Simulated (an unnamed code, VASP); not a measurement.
**KF (Carobbiite) in two plane-wave programs**

Aim: how closely do two programs agree when they are given the same cell, functional and k mesh? The cell is taken from a series of runs on this material, whose earlier steps may have relaxed, scaled, displaced or heated it; both programs get it as it stands.

Main program and level: unnamed code; plane waves, with VASP 6.6.1 beside it; B3LYP.

## 1. The structure

It takes space group Fm-3m (No. 225, cubic). Conventional cell: a = 5.344 Å, b = 5.344 Å, c = 5.344 Å, α = 90.00°, β = 90.00°, γ = 90.00°. Nearest to K lie 6 F at 2.67 Å. Nearest to F lie 6 K at 2.67 Å. Farther neighbours and most contacts between anions are not listed.

Structure file:

```cif
data_structure
_symmetry_space_group_name_H-M 'Fm-3m'
_symmetry_Int_Tables_number 225
_cell_length_a 5.3437
_cell_length_b 5.3437
_cell_length_c 5.3437
_cell_angle_alpha 90.000
_cell_angle_beta 90.000
_cell_angle_gamma 90.000
_cell_volume 152.59
loop_
_atom_site_label
_atom_site_type_symbol
_atom_site_symmetry_multiplicity
_atom_site_Wyckoff_symbol
_atom_site_fract_x
_atom_site_fract_y
_atom_site_fract_z
_atom_site_occupancy
K1 K 4 a 0.00000 0.00000 0.00000 1
F1 F 4 b 0.50000 0.00000 0.00000 1
```

## 2. VASP: single point, B3LYP

With cell and atoms fixed, the geometry can't cause a difference; cores, projectors, grids and the points listed under the comparison can.

Lines of VASP's logs that name or quote its potential files are left out.

The run reads the wave functions of an earlier VASP run, which isn't shown here.

Contents of INCAR:

```
SYSTEM = KF
PREC = Accurate
ENCUT = 520
EDIFF = 1E-06
NELM = 100
ISMEAR = 0
SIGMA = 0.02
LREAL = .FALSE.
ALGO = Normal
LHFCALC = .TRUE.
AEXX = 0.2
GGA = B3
AGGAX = 0.72
AGGAC = 0.81
ALDAC = 0.19
LASPH = .TRUE.
NBANDS = 14
PRECFOCK = Fast
LORBIT = 11
LWAVE = .FALSE.
LCHARG = .FALSE.
KPAR = 8
ISIF = 2
```

Contents of POSCAR:

```
KF
1.0
    0.0000000000      2.6718500000      2.6718500000
    2.6718500000      0.0000000000      2.6718500000
    2.6718500000      2.6718500000      0.0000000000
K F
1 1
Direct
    0.0000000000      0.0000000000      0.0000000000
    0.5000000000      0.5000000000      0.5000000000
```

Contents of KPOINTS:

```
Automatic mesh
0
Gamma
6 6 6
0 0 0
```

Potentials, in the order of the species: K_sv and F (PBE family, release 64).

On the command line:

```
$ mpirun -np 8 vasp_std
```

Numbers of over 12 decimals in the logs are rounded to 6 here.

The log of the run:

```text
[banner, memory and clock lines left out]
running    8 mpi-ranks, on    1 nodes
 distrk:  each k-point on    1 cores,    8 groups
 distr:  one band on    1 cores,    1 groups

 POSCAR found type information on POSCAR K F
 POSCAR found :  2 types and       2 ions
|                                                                             |
|           W    W    AA    RRRRR   N    N  II  N    N   GGGG   !!!           |
|           W    W   A  A   R    R  NN   N  II  NN   N  G    G  !!!           |
|           W    W  A    A  R    R  N N  N  II  N N  N  G       !!!           |
|           W WW W  AAAAAA  RRRRR   N  N N  II  N  N N  G  GGG   !            |
|           WW  WW  A    A  R   R   N   NN  II  N   NN  G    G                |
|           W    W  A    A  R    R  N    N  II  N    N   GGGG   !!!           |
|                                                                             |
|     For optimal performance we recommend to set                             |
|       NCORE = 2 up to number-of-cores-per-socket                            |
|     NCORE specifies how many cores store one orbital (NPAR=cpu/NCORE).      |
|     This setting can greatly improve the performance of VASP for DFT.       |
|     The default, NCORE=1 might be grossly inefficient on modern             |
|     multi-core architectures or massively parallel machines. Do your        |
|     Unfortunately you need to use the default for GW and RPA                |
|     calculations (for HF NCORE is supported but not extensively tested      |
|     yet).                                                                   |
|                                                                             |

|                                                                             |
|               ----> ADVICE to this user running VASP <----                  |
|                                                                             |
|     You enforced a specific xc type in the INCAR file but a different       |
|     [... a line on the potential file left out ...]
|     I HOPE YOU KNOW WHAT YOU ARE DOING!                                     |
|                                                                             |

 LDA part: xc-table for (Slater(with rela. corr.)+VWN3), standard interpolation
 found WAVECAR, reading the header
 POSCAR, INCAR and KPOINTS ok, starting setup
 FFT: planning ... GRIDC
 FFT: planning ... GRID_SOFT
 FFT: planning ... GRID
 reading WAVECAR
 the WAVECAR file was read successfully
 initial charge from wavefunction
 entering main loop
       N       E                     dE             d eps       ncg     rms          rms(c)
DAV:   1    -0.998522162592E+01   -0.99852E+01   -0.42789E-02   582   0.308E+00    0.883E-01
DAV:   2    -0.997688839324E+01    0.83332E-02   -0.19041E-02   574   0.116E+00    0.277E-01
DAV:   3    -0.997712880215E+01   -0.24041E-03   -0.37871E-03   526   0.485E-01    0.146E-01
DAV:   4    -0.997703259695E+01    0.96205E-04   -0.24644E-04   612   0.131E-01    0.772E-02
DAV:   5    -0.997698695479E+01    0.45642E-04   -0.12561E-04   538   0.894E-02    0.390E-02
DAV:   6    -0.997697638416E+01    0.10571E-04   -0.47572E-06   516   0.234E-02    0.225E-02
DAV:   7    -0.997697166315E+01    0.47210E-05   -0.15773E-06   522   0.124E-02    0.133E-02
DAV:   8    -0.997697032346E+01    0.13397E-05   -0.57728E-07   242   0.822E-03    0.808E-03
DAV:   9    -0.997696986423E+01    0.45923E-06   -0.29258E-07   230   0.559E-03
   1 F= -.99769699E+01 E0= -.99769699E+01  d E =-.171758E-28
```

OUTCAR, selected parts (step 2):

```text
ion  position               nearest neighbor table
   1  0.000  0.000  0.000-   2 2.67   2 2.67   2 2.67   2 2.67   2 2.67   2 2.67
   2  0.500  0.500  0.500-   1 2.67   1 2.67   1 2.67   1 2.67   1 2.67   1 2.67

  LATTYP: Found a face centered cubic cell.
 ALAT       =     5.3437000000

 Subroutine GETGRP returns: Found 48 space group operations
 (whereof 48 operations were pure point group operations)

The static configuration has the point symmetry O_h .

 Found     16 irreducible k-points:

   k-points           NKPTS =     16   k-points in BZ     NKDIM =    216   number of bands    NBANDS=     14

   dimension x,y,z NGX =    28 NGY =   28 NGZ =   28
   dimension x,y,z NGXF=    56 NGYF=   56 NGZF=   56

   ENCUT  =  520.0 eV  38.22 Ry    6.18 a.u.   7.03  7.03  7.03*2*pi/ulx,y,z

   NELECT =      16.0000    total number of electrons

 k-points in reciprocal lattice and weights: Automatic mesh
   0.00000000  0.00000000  0.00000000       0.005
   0.16666667  0.00000000  0.00000000       0.037
   0.33333333  0.00000000  0.00000000       0.037
   0.50000000  0.00000000  0.00000000       0.019
   0.16666667  0.16666667  0.00000000       0.028
   0.33333333  0.16666667  0.00000000       0.111
   0.50000000  0.16666667  0.00000000       0.111
  -0.33333333  0.16666667  0.00000000       0.111
  -0.16666667  0.16666667  0.00000000       0.056
[...]
-0.33333333  0.33333333  0.16666667       0.111
  -0.33333333  0.50000000  0.16666667       0.056

  exchange ACFDT corr.  =         0.00000000  see jH, gK, PRB 81, 115126

 average (electrostatic) potential at core
       1 -32.0322       2 -71.8351

 E-fermi :  -4.3133

 k-point     1 :       0.0000    0.0000    0.0000
  band No.  band energies     occupation
    ...
      4     -13.8879      2.00000
      5     -13.8879      2.00000
      6      -4.4650      2.00000
      7      -4.4650      2.00000
      8      -4.4649      2.00000
      9       3.9224      0.00000
     10       8.7007      0.00000
     11       8.7007      0.00000
     12       8.7007      0.00000
     13      10.5331      0.00000
    ...

 k-point     2 :       0.1667    0.0000    0.0000
  band No.  band energies     occupation
    ...
      4     -13.8964      2.00000
      5     -13.8964      2.00000
      6      -4.6928      2.00000
      7      -4.5565      2.00000
      8      -4.5564      2.00000
      9       4.6770      0.00000
     10       8.2740      0.00000
     11       9.0847      0.00000
     12       9.0847      0.00000
     13      10.8056      0.00000
    ...

 k-point     3 :       0.3333    0.0000    0.0000
  band No.  band energies     occupation
    ...
      4     -13.9132      2.00000
      5     -13.9132      2.00000
      6      -5.0866      2.00000
      7      -4.7342      2.00000
      8      -4.7342      2.00000
      9       6.2846      0.00000
     10       7.9995      0.00000
     11       9.8692      0.00000
     12       9.8692      0.00000
     13      11.6860      0.00000
    ...

  Total        0.2371233      0.2371233      0.2371233     -0.0000000     -0.0000000      0.0000000
  in kB        9.9590677      9.9590677      9.9590677     -0.0000000     -0.0000000      0.0000000
  external PRESSURE =       9.9590677 kB  Pullay stress =       0.0000000 kB

  energy-cutoff  :      520.00
  volume of cell :       38.15
      direct lattice vectors                 reciprocal lattice vectors
     0.000000000  2.671850000  2.671850000    -0.187136254  0.187136254  0.187136254
     2.671850000  0.000000000  2.671850000     0.187136254 -0.187136254  0.187136254
     2.671850000  2.671850000  0.000000000     0.187136254  0.187136254 -0.187136254

 POSITION                                       TOTAL-FORCE (eV/Angst)
 -----------------------------------------------------------------------------------
      0.00000      0.00000      0.00000         0.000000      0.000000     -0.000000
      2.67185      2.67185      2.67185        -0.000000     -0.000000      0.000000
 -----------------------------------------------------------------------------------
    total drift:                                0.000000      0.000000      0.000000

  FREE ENERGIE OF THE ION-ELECTRON SYSTEM (eV)
  ---------------------------------------------------
  free  energy   TOTEN  =        -9.9769698642 eV

  energy  without entropy=       -9.9769698642  energy(sigma->0) =       -9.97696986

 total charge
# of ion       s       p       d       tot
------------------------------------------
    1        1.955   5.589   0.026   7.570
    2        1.729   4.378   0.000   6.107
--------------------------------------------------
tot          3.684   9.967   0.026  13.677

[... 3 further parts left out ...]
```

The run ends at a pressure of 1.00 GPa.

## 3. The unnamed code: single point, B3LYP

The unnamed code runs on its default PAW (the set named soft_2) files.

The same cell, functional (in two slightly different forms), mesh and smearing now go to the unnamed code, which takes its cutoff from its data sets.

Contents of input.yaml:

```yaml
crystal:
  lattice:
    - [0.0, 2.67185, 2.67185]
    - [2.67185, 0.0, 2.67185]
    - [2.67185, 2.67185, 0.0]
  atoms:
    - { symbol: K, position: [0.0, 0.0, 0.0] }
    - { symbol: F, position: [0.5, 0.5, 0.5] }
kpoints:
  mp_grid: { grid: [6, 6, 6] }
  band_path:
    path:
      - [0.0, 0.0, 0.0]
      - [0.5, 0.0, 0.5]
      - [0.625, 0.25, 0.625]
      - [0.375, 0.375, 0.75]
      - [0.5, 0.5, 0.5]
      - [0.5, 0.25, 0.75]
    npoints: 1
hamiltonian:
  xc: b3lyp
scf:
  occupations: { method: gaussian, width: 0.02 }
  n_extra_bands: 5
output:
  eigenvalues: true
  populations: true
```

On the command line:

```
$ dft run input.yaml --threads 8 --pin off --max-ram 16384MiB --backend cpu --events-out ev --progress --plain --runs-dir out
```

The log of the run:

```text
scf.n_extra_bands = 5 over 8 filled bands (N_el = 16.0): the run solves 13 bands
Engine: dft, aarch64-unknown-linux-gnu
Pseudopotentials: kind: paw
Pseudopotential: K, paw, valence charge 9, recommended cutoff 420 eV (normal), K.paw
Pseudopotential: F, paw, valence charge 7, recommended cutoff 420 eV (normal), F.paw
Functional definition: B3LYP
  parameter a0 = 0.2
  parameter ax = 0.72
  parameter ac = 0.81
  exchange = (1 - a0 - ax)*slater_x + ax*b88_x + a0*exact_x
  correlation = (1 - ac)*vwn_rpa_c + ac*lyp_c
Crystal: 2 atoms, lattice volume = 38.148 Å³
Basis set: ecut = 420 eV, 725 PW (Γ), exchange–correlation on 54×54×54 points (8 copies of the dense FFT grid, shifted against one another)
Bands: 13, of which v1, the nominal top of the filled ones, is band 8 counted from 1 (7 counted from 0)
Symmetry: 48 space group operations
Space group: Fm-3m (ITA 225), of the structure as read, at distance tolerance 3.4e-5 Å
k-points: 16 of 216
Non-local potential: K, projectors of the file, l = 0: 3, l = 1: 2, l = 2: 2
Non-local potential: F, projectors of the file, l = 0: 2, l = 1: 2, l = 2: 1
PAW form: soft (Blöchl's): semilocal exchange-correlation on the pseudo side does not see the compensation charge
PAW frozen core: K, regenerated for the run's functional, and the local potential with it (the file was generated under x = pbe(κ = 0.804, μ = 0.219515), c = pbe(β = 0.066725))
PAW frozen core: F, regenerated for the run's functional, and the local potential with it (the file was generated under x = pbe(κ = 0.804, μ = 0.219515), c = pbe(β = 0.066725))
PAW one-centre angular grid: K, 110 points (default); XC on 64 Gauss nodes
PAW one-centre angular grid: F, 110 points (default); XC on 64 Gauss nodes
Initial density: superposition of atomic densities (neutral atoms: chi_scale 0, normalization atom), corrected by the library's trained network
Initial wavefunctions: pseudopotential atomic-orbital guess
Functional: x = 0.1 slater + 0.9 b88, c = 0.19 vwn_rpa + 0.81 lyp, warm-up for x = 0.08 slater + 0.72 b88 + 0.2 exact, c = 0.19 vwn_rpa + 0.81 lyp
SCF iter   1: F=—  HF=-2356.178624 eV  |F-HF|=—  |Δ(HF+E_count)|=         —  Δρ=6.87e-3  dr2=6.34e-3  ethr=1.77e-3  ⟨swp⟩=10.6  Hψ=1124  notcnv=0
preconditioner: auto → none  [insulator: Δε(μ)=6.297 eV  Ē_g=18.163 eV  σ=0.020 eV  W_gap=1.00  n_scr=14 (ndim 8)  ℏωp=22.5 eV  f_vac=0.122  D(μ)=0.00/eV (n_scr^D=0)]
SCF iter   2: F=-2356.175385 eV  HF=-2356.177428 eV  |F-HF|=2.04e-3  |Δ(HF+E_count)|=   1.20e-3  Δρ=3.01e-3  dr2=2.50e-3  ethr=3.96e-5  ⟨swp⟩=4.7  Hψ=613  notcnv=0  defer=1
SCF 1 stopped early in 2 iterations: F = -2356.175385 eV  dr2 = 2.50e-3
  greatest PAW one-centre occupation: 0.986 electrons in one spin orbital (limit 2), on the K atom at site 0 (counted from 0), in its partial waves of l = 0
Initial density: handed on by an earlier stage of this run
Initial wavefunctions: those handed on with the density
Functional: x = 0.08 slater + 0.72 b88 + 0.2 exact, c = 0.19 vwn_rpa + 0.81 lyp
Frozen-core exchange: fock
SCF iter   1: F=—  HF=-2357.650583 eV  |F-HF|=—  |Δ(HF+E_count)|=         —  Δρ=3.58e-3  dr2=6.91e-3  ethr=1.56e-4  ⟨swp⟩=5.1  Hψ=751  notcnv=0
preconditioner: auto → none  [insulator: Δε(μ)=8.509 eV  Ē_g=20.941 eV  σ=0.020 eV  W_gap=1.00  n_scr=14 (ndim 8)  ℏωp=22.5 eV  f_vac=0.129  D(μ)=0.00/eV (n_scr^D=0)]
SCF iter   2: F=—  HF=-2357.648422 eV  |F-HF|=—  |Δ(HF+E_count)|=   2.16e-3  Δρ=3.12e-3  dr2=1.49e-3  ethr=3.92e-5  ⟨swp⟩=3.4  Hψ=544  notcnv=0
SCF iter   3: F=—  HF=-2357.650538 eV  |F-HF|=—  |Δ(HF+E_count)|=   2.12e-3  Δρ=1.11e-3  dr2=5.94e-4  ethr=7.40e-6  ⟨swp⟩=3.9  Hψ=548  notcnv=0
iter 4 solved again at ethr=1.72e-7 eV; its pass at ethr=3.49e-6 eV (dr2=2.75e-5 eV) is discarded
SCF iter   4: F=—  HF=-2357.650301 eV  |F-HF|=—  |Δ(HF+E_count)|=   2.38e-4  Δρ=3.06e-4  dr2=3.99e-5  ethr=1.72e-7  ⟨swp⟩=2.6  Hψ=708  notcnv=0
SCF iter   5: F=—  HF=-2357.650366 eV  |F-HF|=—  |Δ(HF+E_count)|=   6.47e-5  Δρ=3.24e-4  dr2=2.81e-5  ethr=1.67e-7  ⟨swp⟩=3.4  Hψ=412  notcnv=0
SCF iter   6: F=-2357.650356 eV  HF=-2357.650357 eV  |F-HF|=7.90e-7  |Δ(HF+E_count)|=   8.65e-6  Δρ=1.59e-5  dr2=4.18e-8  ethr=1.67e-7  ⟨swp⟩=3.0  Hψ=399  notcnv=0
SCF 2 converged in 6 iterations: F = -2357.650356 eV  dr2 = 4.18e-8
  greatest PAW one-centre occupation: 0.987 electrons in one spin orbital (limit 2), on the K atom at site 0 (counted from 0), in its partial waves of l = 0
hybrid outer 1: dexx = +2.757e-3 eV, tail = 3.82e-6 eV
Frozen-core exchange: fock
SCF iter   1: F=—  HF=-2357.650453 eV  |F-HF|=—  |Δ(HF+E_count)|=         —  Δρ=4.68e-5  dr2=2.31e-7  ethr=1.20e-7  ⟨swp⟩=5.4  Hψ=601  notcnv=0
preconditioner: auto → none  [insulator: Δε(μ)=8.396 eV  Ē_g=20.873 eV  σ=0.020 eV  W_gap=1.00  n_scr=14 (ndim 8)  ℏωp=22.5 eV  f_vac=0.139  D(μ)=0.00/eV (n_scr^D=0)]
SCF iter   2: F=-2357.650453 eV  HF=-2357.650453 eV  |F-HF|=2.89e-8  |Δ(HF+E_count)|=   5.57e-8  Δρ=2.19e-5  dr2=5.11e-8  ethr=1.42e-9  ⟨swp⟩=2.9  Hψ=374  notcnv=0
SCF 3 converged in 2 iterations: F = -2357.650453 eV  dr2 = 5.11e-8
hybrid outer 2: dexx = +6.452e-8 eV, tail = 1.21e-7 eV, Δε = 1.51e-3 eV (about 2.76e-4 eV left of the loop's levels)
NSCF: frozen V_eff on 6 k-points
hybrid SCF converged: 2 outer / 8 inner (+2 warm-up), last move |dexx| = 6.45e-8 eV, tail = 1.21e-7 eV
Stability not checked: this state was not tested for a lower state beside it, because the functional holds exact exchange (a hybrid, or Hartree-Fock), whose exchange loop this test does not read (fock_operator; see scf.lower_state_search)
Free energy (F): -2357.650453 eV
Frozen-core exchange: fock
Harris-Foulkes:  -2357.650453 eV  (|F-HF|=2.89e-8)
Internal energy: -2357.650453 eV  (E = F + TS)
E sigma→0 (E₀):  -2357.650453 eV
Fermi energy:    3.997344 eV
--- Per-component energies (eV) ---
  E_band       = -156.287145
  E_kinetic    = 463.515739
  E_local      = -1114.567476  (includes V_loc(G=0)·N_el)
  E_nonlocal   = 86.706736
  E_hartree    = 402.878454
  E_xc         = -177.084080
  E_vxc        = -219.076950  (∫ρ·V_xc dr)
  E_exx        = -45.992814  (= α·E_x^exact, valence–valence)
  E_paw        = -984.962460  (= ΣΔE_a)
  E_vpaw       = -86.636151  (= ΣTr[D̂ρ^β])
  E_aug_tail   = 0.002054  (compensation charges beyond the density's cutoff)
  E_ewald      = -988.061939
  E_core_change = -0.084667  (= ΣΔE_core)
  E_smearing   = -0.000000  (= −TS)
  E_closure    = 0.000000  (closes the sum)
  Σ components = -2357.650453   (vs F -2357.650453, Δ=0.00e0)
--- Band table (eV; the first three rows and the last of 16) ---
  k-point 0: bands = [... 4 lower, -9.5936, -0.2005, -0.2005, -0.2005, 8.1951, 12.9796, 12.9796, 12.9796, ... 1 higher]
  k-point 1: bands = [... 4 lower, -9.6021, -0.4280, -0.2926, -0.2926, 8.9492, 12.5506, 13.3595, 13.3595, ... 1 higher]
  k-point 2: bands = [... 4 lower, -9.6189, -0.8208, -0.4715, -0.4715, 10.5557, 12.2721, 14.1341, 14.1341, ... 1 higher]
  k-point 15: bands = [... 4 lower, -9.7153, -0.5280, -0.3797, -0.3109, 11.1133, 12.8265, 13.2745, 15.9796, ... 1 higher]
--- Löwdin populations: 2 sites ---
  site symbol       q [e]
     0      K      8.1317
     1      F      7.7994
  spilling = 0.004305 (of n_electrons = 16.000000)
```

It took 5.6 s on 8 threads of Arm Neoverse V1, shared host; peak memory 0.92 GiB.

In the SCF lines HF is the Harris–Foulkes energy and dr2 the Hartree energy of the density residual, in eV; the loop may stop once dr2 is under the threshold and the program's other checks hold. Hψ counts applications of the Hamiltonian.

## 4. Differences

Known differences besides the potentials themselves: exact exchange at q = 0 is treated differently, which shows on coarse meshes; VASP keeps PBE cores, the unnamed code makes them for the functional; the cutoff is 420 eV in the unnamed code and 520 eV in VASP; VASP's log shows a relativistic correction to its local exchange, the unnamed code's none; VASP takes a coarser grid for exact exchange (PRECFOCK = Fast). Total energies have different zeros and are not compared.

Compared:

| quantity | unnamed code | VASP | difference |
| --- | --- | --- | --- |
| gap on the k mesh (eV) | 8.396 | 8.387 | +0.008 |

A gap on the mesh is an upper bound, since the band edges may lie between its points.

## 5. Results

| Item | Value |
| --- | --- |
| difference in gap on the k mesh (single point, B3LYP) | 0.0083 eV |

**Reading.** The difference in gap on the k mesh is 0.0083 eV (single point, B3LYP), within the 0.08 eV picked in this series as the mark of a large difference. Such differences can come from data sets, numerical settings and the points named under the comparisons, not from the functional's error against experiment.

[Lines on the potential files, build, host, timing and source positions are cut from VASP's logs without a mark.]

[Logs are printed without paths, hosts, clocks, repeated set-up lines and the standing remarks that a program may print on its own settings, such as how far it seeks lower states.]

[Hosts, paths, dates, database ids (printed as entryN), source tags and the programs' standing remarks are cut or masked in the printed files.]

[VASP runs that did not converge can be left out without a line of their own.]
